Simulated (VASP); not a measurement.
Cost and result of VASP (PAW) for the band gap of NaBr (rock salt). Gaps are without spin-orbit coupling. Each level names its cell: its own relaxed one, PBE's, or the starting one. A gap is the smallest over the k-mesh and a band path; hybrids may have named points in place of the path, and GW has the mesh alone. The cost counts the self-consistent run with its band path or extra points (for GW, with the PBE run and the diagonalisation ahead of it), each on the mesh and cut-off of its row, so the ratios hold those differences too. With PBE it took about 30 core-seconds. Times come from single runs on busy shared machines, so they are rough: good to a factor of about 2.

The mesh is coarse and the basis finite, so the quasiparticle values are not converged.

Measured: 7.10 eV (as given by Aguado et al., (1998), arXiv:cond-mat/9809176).

```
level                      k-mesh  cut-off (eV)  band gap (eV)  error (eV)   cost over PBE
-------------------------  ------  ------------  -------------  ----------  --------------
LDA (own cell)              9×9×9           520     (withheld)  (withheld)      (withheld)
PBE (own cell)              9×9×9           520           4.06       -3.04       reference
G0W0@PBE (starting cell)    4×4×4           500           6.72       -0.38  about 20 times
evGW0@PBE (starting cell)   4×4×4           500     (withheld)  (withheld)      (withheld)
```

Task: Fill in the missing entries.

Result: 
- LDA (own cell), band gap (eV): 4.09
- LDA (own cell), error (eV): -3.01
- LDA (own cell), cost over PBE: within a factor of 2
- evGW0@PBE (starting cell), band gap (eV): 7.18
- evGW0@PBE (starting cell), error (eV): +0.08
- evGW0@PBE (starting cell), cost over PBE: about 50 times

Left out are levels that failed, ran on another kind of processor or have no fit band path; at most nine are shown.

The compound is NaBr in the rock salt structure.
